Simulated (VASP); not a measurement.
# GaNi (P4/mmm) in VASP: further runs

GaNi is run at these levels: PBEsol; tasks: single point.

Program: VASP 6.6.1. These are calculated values, not measurements. Logs are shortened: lines on timing, memory, paths and dates and some standing lists are left out, and cuts for length are marked.

## 1. The cell of the first run

It takes space group P4/mmm (No. 123, tetragonal). Conventional cell: a = 2.958 Å, b = 2.958 Å, c = 2.814 Å, α = 90.00°, β = 90.00°, γ = 90.00°. Ga (site symmetry 4/mmm) has 8 Ni at 2.52 Å and 6 Ga at 2.81 to 2.96 Å within 3.3 Å. Ni (site symmetry 4/mmm) has 8 Ga at 2.52 Å and 6 Ni at 2.81 to 2.96 Å within 3.3 Å.

## 2. Single point, PBEsol (strain +0.025 along x and y, -0.025 along z)

INCAR

```
PREC     = Accurate       # precision mode
ENCUT    = 520            # plane-wave cutoff, eV
EDIFF    = 1E-6           # SCF threshold, eV
ISMEAR   = 0              # smearing method
SIGMA    = 0.15           # smearing width, eV
LREAL    = F              # projectors in reciprocal space
LASPH    = T              # aspherical terms in the spheres
NELM     = 100            # most SCF steps
ALGO     = Fast           # electronic algorithm
ISIF     = 2              # what is computed and relaxed
LWAVE    = F              # write WAVECAR
LCHARG   = T              # write CHGCAR
GGA      = PS             # functional
LELF     = T              # ELF
LVHAR    = T            
NBANDS   = 18             # bands
```

KPOINTS

```
regular mesh
0
Gamma
  16 16 16
```

POSCAR

```
GaNi
1.0
    2.9581500000      0.0000000000      0.0000000000
    0.0000000000      2.9581500000      0.0000000000
    0.0000000000      0.0000000000      2.8138500000
Ga Ni
1 1
Direct
    0.0000000000      0.0000000000      0.0000000000
    0.5000000000      0.5000000000      0.5000000000
```

Potentials or basis: VASP PAW PBE potentials, release 64 (Ga_d, Ni).

Run with:

```bash
cat potpaw_PBE.64/Ga_d/POTCAR potpaw_PBE.64/Ni/POTCAR > POTCAR
mpirun -np 1 vasp_std > vasp.out
```

OUTCAR:

```text
PREC = Accurate
   ENCUT = 520
   EDIFF = 1E-6
   ISMEAR = 0
   LREAL = F
   LASPH = T
   NELM = 100
   ISIF = 2
   GGA = PS

 ion  position               nearest neighbor table
   1  0.000  0.000  0.000-   2 2.52   2 2.52   2 2.52   2 2.52   2 2.52   2 2.52   2 2.52   2 2.52

   2  0.500  0.500  0.500-   1 2.52   1 2.52   1 2.52   1 2.52   1 2.52   1 2.52   1 2.52   1 2.52

  LATTYP: Found a simple tetragonal cell.
 ALAT       =     2.9581500000
 C/A-ratio  =     0.9512195122

  Lattice vectors:

 A1 = (   2.9581500000,   0.0000000000,   0.0000000000)
 A2 = (   0.0000000000,   2.9581500000,   0.0000000000)
 A3 = (   0.0000000000,   0.0000000000,   2.8138500000)

Analysis of symmetry for initial positions (statically):
=====================================================================
 Subroutine PRICEL returns:
 Original cell was already a primitive cell.

 Routine SETGRP: Setting up the symmetry group for a
 simple tetragonal supercell.

 Subroutine GETGRP returns: Found 16 space group operations
 (whereof 16 operations were pure point group operations)
 out of a pool of 16 trial point group operations.

The static configuration has the point symmetry D_4h.

Analysis of symmetry for dynamics (positions and initial velocities):
=====================================================================
 Subroutine PRICEL returns:
 Original cell was already a primitive cell.

 Routine SETGRP: Setting up the symmetry group for a
 simple tetragonal supercell.

 Subroutine GETGRP returns: Found 16 space group operations
 (whereof 16 operations were pure point group operations)
 out of a pool of 16 trial point group operations.

The dynamic configuration has the point symmetry D_4h.

 Subroutine INISYM returns: Found 16 space group operations
 (whereof 16 operations are pure point group operations),
 and found     1 'primitive' translations

----------------------------------------------------------------------------------------

                                     Primitive cell

  volume of cell :      24.6230

  direct lattice vectors                    reciprocal lattice vectors
     2.958150000  0.000000000  0.000000000     0.338049119  0.000000000  0.000000000
     0.000000000  2.958150000  0.000000000     0.000000000  0.338049119  0.000000000
     0.000000000  0.000000000  2.813850000     0.000000000  0.000000000  0.355384971

  length of vectors
     2.958150000  2.958150000  2.813850000     0.338049119  0.338049119  0.355384971

  position of ions in fractional coordinates (direct lattice)
     0.000000000  0.000000000  0.000000000
     0.500000000  0.500000000  0.500000000

  ion indices of the primitive-cell ions
   primitive index   ion index
                 1           1
                 2           2

----------------------------------------------------------------------------------------

 KPOINTS: regular mesh

Automatic generation of k-mesh.
 Grid dimensions read from file:
 generate k-points for:   16   16   16

 Generating k-lattice:

  Cartesian coordinates                     Fractional coordinates (reciprocal lattice)
     0.021128070  0.000000000  0.000000000     0.062500000  0.000000000  0.000000000
     0.000000000  0.021128070  0.000000000     0.000000000  0.062500000  0.000000000
     0.000000000  0.000000000  0.022211561     0.000000000  0.000000000  0.062500000

  Length of vectors
     0.021128070  0.021128070  0.022211561

  Shift w.r.t. Gamma in fractional coordinates (k-lattice)
     0.000000000  0.000000000  0.000000000

 Subroutine IBZKPT returns following result:
 ===========================================

 Found    405 irreducible k-points:

 Following reciprocal coordinates:
            Coordinates               Weight
  0.000000  0.000000  0.000000      1.000000
  0.062500  0.000000  0.000000      4.000000
  0.125000  0.000000  0.000000      4.000000
  0.187500  0.000000  0.000000      4.000000
  0.250000  0.000000  0.000000      4.000000
  0.312500  0.000000  0.000000      4.000000
[... 16 lines left out ...]
  0.437500  0.125000  0.000000      8.000000
  0.500000  0.125000  0.000000      4.000000
 [... further k-points ...]
   k-points           NKPTS =    405   k-points in BZ     NKDIM =    405   number of bands    NBANDS=     18
   number of dos      NEDOS =    301   number of ions     NIONS =      2
   total plane-waves  NPLWV =  13824
   dimension x,y,z NGX =    24 NGY =   24 NGZ =   24
   dimension x,y,z NGXF=    48 NGYF=   48 NGZF=   48
   ions per type =               1   1
   NGX,Y,Z   is equivalent  to a cutoff of  13.49, 13.49, 14.18 a.u.
   NGXF,Y,Z  is equivalent  to a cutoff of  26.98, 26.98, 28.36 a.u.
 SYSTEM =  unknown system
   PREC   = accura    normal or accurate (medium, high low for compatibility)
   ISTART =      0    job   : 0-new  1-cont  2-samecut
   ICHARG =      2    charge: 1-file 2-atom 10-const
   ISPIN  =      1    spin polarized calculation?
[... 25 lines left out ...]
     AMIX_MAG =   1.60;   BMIX_MAG =  1.00
  volume/ion in A,a.u.               =      12.31        83.08
  Fermi-wavevector in a.u.,A,eV,Ry     =   1.600308  3.024144 34.844340  2.560987
  Thomas-Fermi vector in A             =   2.697464
   LORBIT       =      0    0 simple, 1 ext, 2 COOP (PROOUT), +10 PAW based schemes
   GGA     = PS    functional components
   LHFCALC =     F    Hartree Fock is set to
   AEXX    =    0.0000 exact exchange contribution
   IVDW    =     0    specifies the selected vdW correction
   LEPSILON=     F    determine dielectric tensor
   LRPA    =     F    only Hartree local field effects (RPA)
 non-spin polarized calculation
 RMM-DIIS sequential band-by-band and
 Gauss-broadening in eV      SIGMA  =   0.15
  energy-cutoff  :      520.00
  volume of cell :       24.62
 maximum number of plane-waves:       687
 NGX is ok and might be reduce to    24
   NGX = 11   NGY = 11   NGZ = 11

 number of electron      22.9999981 magnetization

 Free energy of the ion-electron system (eV)
  ---------------------------------------------------
  ext. energy  EPLUGINS =         0.00000000
  ---------------------------------------------------
  free energy    TOTEN  =       -10.31383693 eV

  energy without entropy =      -10.30444048  energy(sigma->0) =      -10.30913871

 E-fermi :   8.9919     XC(G=0): -13.1020

 val. band max:        8.9918488152   @ k =   0.5000   0.3750   0.3125
 cond. band min:       9.0073534510   @ k =   0.3125   0.1875   0.0625
 fundamental gap:      0.0155046358
 Fermi energy:         8.9919113806

 k-point     1 :       0.0000    0.0000    0.0000
  band No.  band energies     occupation
      1      -6.2208      2.00000
      2      -6.1663      2.00000
      3      -5.8880      2.00000
      4      -5.8624      2.00000
      5      -5.8624      2.00000
      6      -3.0251      2.00000
[... 10 lines left out ...]
     17      21.0172      0.00000
     18      30.9952      0.00000

 k-point     2 :       0.0625    0.0000    0.0000
  band No.  band energies     occupation
      1      -6.2179      2.00000
      2      -6.1592      2.00000
      3      -5.8911      2.00000
      4      -5.8653      2.00000
      5      -5.8617      2.00000
      6      -2.9556      2.00000
[... 10 lines left out ...]
     17      21.0937      0.00000
     18      30.1369      0.00000

 k-point     3 :       0.1250    0.0000    0.0000
  band No.  band energies     occupation
      1      -6.2107      2.00000
      2      -6.1381      2.00000
      3      -5.9001      2.00000
      4      -5.8736      2.00000
      5      -5.8599      2.00000
      6      -2.7471      2.00000
[... 10 lines left out ...]
     17      21.8422      0.00000
     18      28.5506      0.00000

 k-point     4 :       0.1875    0.0000    0.0000
  band No.  band energies     occupation
      1      -6.2018      2.00000
      2      -6.1056      2.00000
      3      -5.9134      2.00000
      4      -5.8859      2.00000
      5      -5.8572      2.00000
      6      -2.3997      2.00000
[... 375 lines left out ...]
      4      -5.9280      2.00000
      5      -5.8623      2.00000
      6      -0.3166      2.00000
[... 10 lines left out ...]
     17      23.2458      0.00000
     18      24.1795      0.00000

 k-point    23 :       0.4375    0.1250    0.0000
  band No.  band energies     occupation
      1      -6.1568      2.00000
      2      -5.9967      2.00000
      3      -5.9496      2.00000
      4      -5.9364      2.00000
      5      -5.8609      2.00000
      6       0.4679      2.00000
[... 10 lines left out ...]
     17      22.9618      0.00000
     18      23.7479      0.00000

 k-point    24 :       0.5000    0.1250    0.0000
  band No.  band energies     occupation
      1      -6.1551      2.00000
      2      -6.0004      2.00000
      3      -5.9422      2.00000
      4      -5.9394      2.00000
      5      -5.8605      2.00000
      6       0.9796      2.00000
[... 10 lines left out ...]
     17      22.3869      0.00000
     18      24.1274      0.00000

 [... further k-points ...]

------------------------ aborting loop because EDIFF is reached ----------------------------------------

  FORCE on cell =-STRESS in cart. coord.  units (eV):
  Direction    XX          YY          ZZ          XY          YZ          ZX
  --------------------------------------------------------------------------------------
  -------------------------------------------------------------------------------------
  Total       -0.9331852     -0.9331852     -0.6082495      0.0000000      0.0000000      0.0000000
  in kB      -60.7207437    -60.7207437    -39.5777394      0.0000000      0.0000000      0.0000000
  external PRESSURE =     -53.6730756 kB  Pullay stress =       0.0000000 kB

 VOLUME and BASIS-vectors are now :
 -----------------------------------------------------------------------------
  energy-cutoff  :      520.00
  volume of cell :       24.62
      direct lattice vectors                 reciprocal lattice vectors
     2.958150000  0.000000000  0.000000000     0.338049119  0.000000000  0.000000000
     0.000000000  2.958150000  0.000000000     0.000000000  0.338049119  0.000000000
     0.000000000  0.000000000  2.813850000     0.000000000  0.000000000  0.355384971

 POSITION                                       TOTAL-FORCE (eV/Angst)
 -----------------------------------------------------------------------------------
      0.00000      0.00000      0.00000         0.000000      0.000000      0.000000
      1.47907      1.47907      1.40692         0.000000      0.000000      0.000000
 -----------------------------------------------------------------------------------
    total drift:                                0.000000      0.000000     -0.000000

  FREE ENERGIE OF THE ION-ELECTRON SYSTEM (eV)
  ---------------------------------------------------
  free  energy   TOTEN  =       -10.3138369308 eV

  energy  without entropy=      -10.3044404817  energy(sigma->0) =      -10.30913871
```

It took 57 s on 1 thread of Intel Xeon 6975P-C (Granite Rapids), shared host; peak memory 0.29 GiB.

What came out:

```yaml
Free_energy: -10.3138 eV
Pressure: -5.4 GPa
```

Caveat: the cell differs from its parent crystal (strain +0.025 along x and y, -0.025 along z); the PAW data sets were made with another functional, which shifts forces and pressure a little. Spin polarisation is off, so any magnetic state and its effect on volume and gap are missing.

## 3. Single point, PBEsol (strain +0.000 along x and y, +0.050 along z)

INCAR

```
ALGO = Fast
EDIFF = 1E-7
ENCUT = 520
GGA = PS
ISIF = 2
ISMEAR = 0
LASPH = True
LCHARG = False
LREAL = False
LWAVE = False
NBANDS = 18
NELM = 60
PREC = Accurate
SIGMA = 0.15
```

KPOINTS

```
k-points
0
Gamma
  16 16 16
```

POSCAR

```
GaNi
1.0
    2.8860000000      0.0000000000      0.0000000000
    0.0000000000      2.8860000000      0.0000000000
    0.0000000000      0.0000000000      3.0303000000
Ga Ni
1 1
Direct
    0.0000000000      0.0000000000      0.0000000000
    0.5000000000      0.5000000000      0.5000000000
```

Potentials or basis: VASP PAW PBE potentials, release 64 (Ga_d, Ni).

Run with:

```bash
cat potpaw_PBE.64/Ga_d/POTCAR potpaw_PBE.64/Ni/POTCAR > POTCAR
mpirun -np 1 vasp_std > vasp.out
```

It took 72 s on 1 thread of Intel Xeon 6975P-C (Granite Rapids), shared host; peak memory 0.3 GiB.

Results (log left out):

```yaml
Free_energy: -10.2863 eV
Pressure: -9.0 GPa
```

Stress tensor (GPa, compression positive):
```
-8.59  0.00  0.00
 0.00 -8.59  0.00
 0.00  0.00 -9.82
```

Levels at points of the mesh, in eV from the Fermi level:
```
           k point  band 9  band 10  band 11  band 12  band 13  band 14  band 15  band 16
(0.00, 0.00, 0.00)   -1.36    -1.36    -1.25     3.71     5.34     5.34     9.42    10.70
(0.50, 0.00, 0.00)   -2.29    -2.01    -1.35    -0.49     9.08    10.39    10.75    10.91
(0.50, 0.50, 0.00)   -2.58    -1.81    -1.81    -0.82     1.44     2.50    10.23    13.77
(0.00, 0.00, 0.50)   -2.03    -2.03    -1.25    -0.82     9.93     9.93    11.55    12.09
(0.50, 0.00, 0.50)   -2.74    -1.68    -1.64    -0.94     1.19     2.04    11.34    14.93
(0.50, 0.50, 0.50)   -0.93    -0.81     0.24     3.43     3.43     3.47     3.74     3.74
```

Caveat: the cell differs from its parent crystal (strain +0.000 along x and y, +0.050 along z); the PAW data sets were made with another functional, which shifts forces and pressure a little. Spin polarisation is off, so any magnetic state and its effect on volume and gap are missing.

## 4. Single point, PBEsol (strain +0.025 along x and y, +0.000 along z)

INCAR

```
SYSTEM = GaNi
PREC = Accurate ; ENCUT = 520
EDIFF = 1E-6 ; ISMEAR = 0
SIGMA = 0.15 ; LREAL = .False.
LASPH = .True. ; NELM = 100
ALGO = Fast ; ISIF = 2
LWAVE = .False. ; LCHARG = .True.
GGA = PS ; LELF = .True.
LVHAR = .True. ; NBANDS = 18
```

KPOINTS

```
Automatic mesh
0
Gamma
  16 16 16
  0 0 0
```

POSCAR

```
GaNi
1.0
    2.9581500000      0.0000000000      0.0000000000
    0.0000000000      2.9581500000      0.0000000000
    0.0000000000      0.0000000000      2.8860000000
Ga Ni
1 1
Direct
    0.0000000000      0.0000000000      0.0000000000
    0.5000000000      0.5000000000      0.5000000000
```

Run with:

```bash
cat potpaw_PBE.64/Ga_d/POTCAR potpaw_PBE.64/Ni/POTCAR > POTCAR
mpirun -np 1 vasp_std > vasp.out
```

Run time: 58 s. Hardware: 1 thread of Intel Xeon 6975P-C (Granite Rapids), shared host; peak memory 0.3 GiB.

Results (log left out):

```
Free energy : -10.2879 eV
Pressure    : -9.0 GPa
```

Stress tensor (GPa, compression positive):
```
-9.26  0.00  0.00
 0.00 -9.26  0.00
 0.00  0.00 -8.49
```

Levels at points of the mesh, in eV from the Fermi level:
```
           k point  band 10  band 11  band 12  band 13  band 14  band 15
(0.00, 0.00, 0.00)    -1.31    -1.31     4.50     4.50     5.35    10.13
(0.50, 0.00, 0.00)    -2.01    -1.30    -0.65     9.47    10.16    11.30
(0.50, 0.50, 0.00)    -1.66    -1.66    -0.93     1.19     2.01    11.33
(0.00, 0.00, 0.50)    -2.15    -1.35    -0.49     9.71     9.71    11.33
(0.50, 0.00, 0.50)    -1.74    -1.72    -0.88     1.31     2.26    10.75
(0.50, 0.50, 0.50)    -0.84     0.22     3.41     3.44     3.44     3.74
```

Caveat: the cell differs from its parent crystal (strain +0.025 along x and y, +0.000 along z); the PAW data sets were made with another functional, which shifts forces and pressure a little.

## 5. Single point, PBEsol (strain +0.050 along x and y, -0.025 along z)

INCAR

```
SYSTEM = GaNi
  PREC = Accurate
  ENCUT = 520
  EDIFF = 1E-6
  ISMEAR = 0
  SIGMA = 0.15
  LREAL = .False.
  LASPH = .True.
  NELM = 80
  ALGO = Fast
  ISIF = 2
  LWAVE = .False.
  LCHARG = .False.
  GGA = PS
  NBANDS = 18
```

KPOINTS is that of step 4.

POSCAR

```
GaNi
1.0
    3.0303000000      0.0000000000      0.0000000000
    0.0000000000      3.0303000000      0.0000000000
    0.0000000000      0.0000000000      2.8138500000
Ga Ni
1 1
Direct
    0.0000000000      0.0000000000      0.0000000000
    0.5000000000      0.5000000000      0.5000000000
```

Run with:

```bash
cat potpaw_PBE.64/Ga_d/POTCAR potpaw_PBE.64/Ni/POTCAR > POTCAR
mpirun -np 1 vasp_std > vasp.out
```

Wall time 58 s (1 thread of Intel Xeon 6975P-C (Granite Rapids), shared host); peak memory 0.3 GiB.

Results (log left out):

```yaml
Free_energy: -10.2400 eV
Pressure: -12.0 GPa
```

Stress tensor (GPa, compression positive):
```
-12.94   0.00   0.00
  0.00 -12.94   0.00
  0.00   0.00 -10.13
```

Levels at points of the mesh, in eV from the Fermi level:
```tsv
k point	band 8	band 9	band 10	band 11	band 12	band 13	band 14	band 15	band 16	band 17
(0.00, 0.00, 0.00)	-2.62	-1.40	-1.23	-1.23	3.90	3.90	6.46	9.27	9.64	12.04
(0.50, 0.00, 0.00)	-2.50	-2.20	-1.78	-1.22	-0.75	8.69	10.55	10.63	10.80	13.20
(0.50, 0.50, 0.00)	-3.31	-2.80	-1.51	-1.51	-0.97	0.94	1.62	11.95	15.75	15.75
(0.00, 0.00, 0.50)	-2.35	-2.17	-2.17	-1.37	-0.27	9.40	9.40	11.11	11.11	11.13
(0.50, 0.00, 0.50)	-2.66	-2.52	-1.78	-1.70	-0.84	1.30	2.40	10.21	13.69	13.91
(0.50, 0.50, 0.50)	-3.86	-0.93	-0.77	0.13	3.32	3.37	3.46	3.46	4.09	4.09
```

Caveat: the cell differs from its parent crystal (strain +0.050 along x and y, -0.025 along z); the PAW data sets were made with another functional, which shifts forces and pressure a little. Spin polarisation is off, so any magnetic state and its effect on volume and gap are missing.

## 6. Single point, PBEsol (strain +0.050 along x and y, +0.000 along z)

INCAR

```
ALGO = Fast
EDIFF = 1E-7
ENCUT = 520
GGA = PS
ISIF = 2
ISMEAR = 0
LASPH = True
LCHARG = False
LREAL = False
LWAVE = False
NBANDS = 18
NELM = 80
PREC = Accurate
SIGMA = 0.15
```

KPOINTS

```
k-points
0
Gamma
  16 16 16
```

Edit POSCAR of step 5 so:

```diff
@@ -4,3 +4,3 @@
     0.0000000000      3.0303000000      0.0000000000
-    0.0000000000      0.0000000000      2.8138500000
+    0.0000000000      0.0000000000      2.8860000000
 Ga Ni
```

Potentials or basis: VASP PAW PBE potentials, release 64 (Ga_d, Ni).

Run with:

```bash
cat potpaw_PBE.64/Ga_d/POTCAR potpaw_PBE.64/Ni/POTCAR > POTCAR
mpirun -np 1 vasp_std > vasp.out
```

Wall time 78 s (1 thread of Intel Xeon 6975P-C (Granite Rapids), shared host); peak memory 0.3 GiB.

The run converged. Its results:

```
Free energy : -10.1912 eV
Pressure    : -14.6 GPa
```

Stress tensor (GPa, compression positive):
```
-15.09   0.00   0.00
  0.00 -15.09   0.00
  0.00   0.00 -13.59
```

Levels at points of the mesh, in eV from the Fermi level:
```tsv
k point	band 9	band 10	band 11	band 12	band 13	band 14	band 15	band 16
(0.00, 0.00, 0.00)	-1.31	-1.20	-1.20	4.12	4.12	5.76	9.38	9.70
(0.50, 0.00, 0.00)	-2.06	-1.80	-1.20	-0.67	8.81	10.14	10.73	10.80
(0.50, 0.50, 0.00)	-2.64	-1.50	-1.50	-0.90	0.95	1.72	11.26	15.08
(0.00, 0.00, 0.50)	-2.04	-2.04	-1.29	-0.36	9.26	9.26	11.08	11.09
(0.50, 0.00, 0.50)	-2.46	-1.67	-1.62	-0.81	1.18	2.22	10.16	13.75
(0.50, 0.50, 0.50)	-0.86	-0.76	-0.03	3.36	3.42	3.42	3.43	3.93
```

Caveat: the cell differs from its parent crystal (strain +0.050 along x and y, +0.000 along z); the PAW data sets were made with another functional, which shifts forces and pressure a little.

## 7. Summary

| cell | further INCAR settings | gap on the mesh (eV) | pressure (GPa) |
| --- | --- | --- | --- |
| a = 2.958, b = 2.958, c = 2.814 Å, 2 atoms | ALGO = Fast; EDIFF = 1e-06; NBANDS = 18 | none | -5.4 |
| a = 2.886, b = 2.886, c = 3.030 Å, 2 atoms | ALGO = Fast; EDIFF = 1e-07; NBANDS = 18 | none | -9.0 |
| a = 2.958, b = 2.958, c = 2.886 Å, 2 atoms | ALGO = Fast; EDIFF = 1e-06; NBANDS = 18 | none | -9.0 |
| a = 3.030, b = 3.030, c = 2.814 Å, 2 atoms | ALGO = Fast; EDIFF = 1e-06; NBANDS = 18 | none | -12.0 |
| a = 3.030, b = 3.030, c = 2.886 Å, 2 atoms | ALGO = Fast; EDIFF = 1e-07; NBANDS = 18 | none | -14.6 |

Alike in all rows: task single point; level PBEsol; potentials or basis VASP PAW PBE potentials, release 64 (Ga_d, Ni); no spin polarisation; k mesh 16 × 16 × 16; cutoff (eV) 520; smearing gaussian 0.15 eV.

Caveats: the PAW data sets were made with another functional, which shifts forces and pressure a little.

Absolute energies hang on the potentials; compare differences alone.
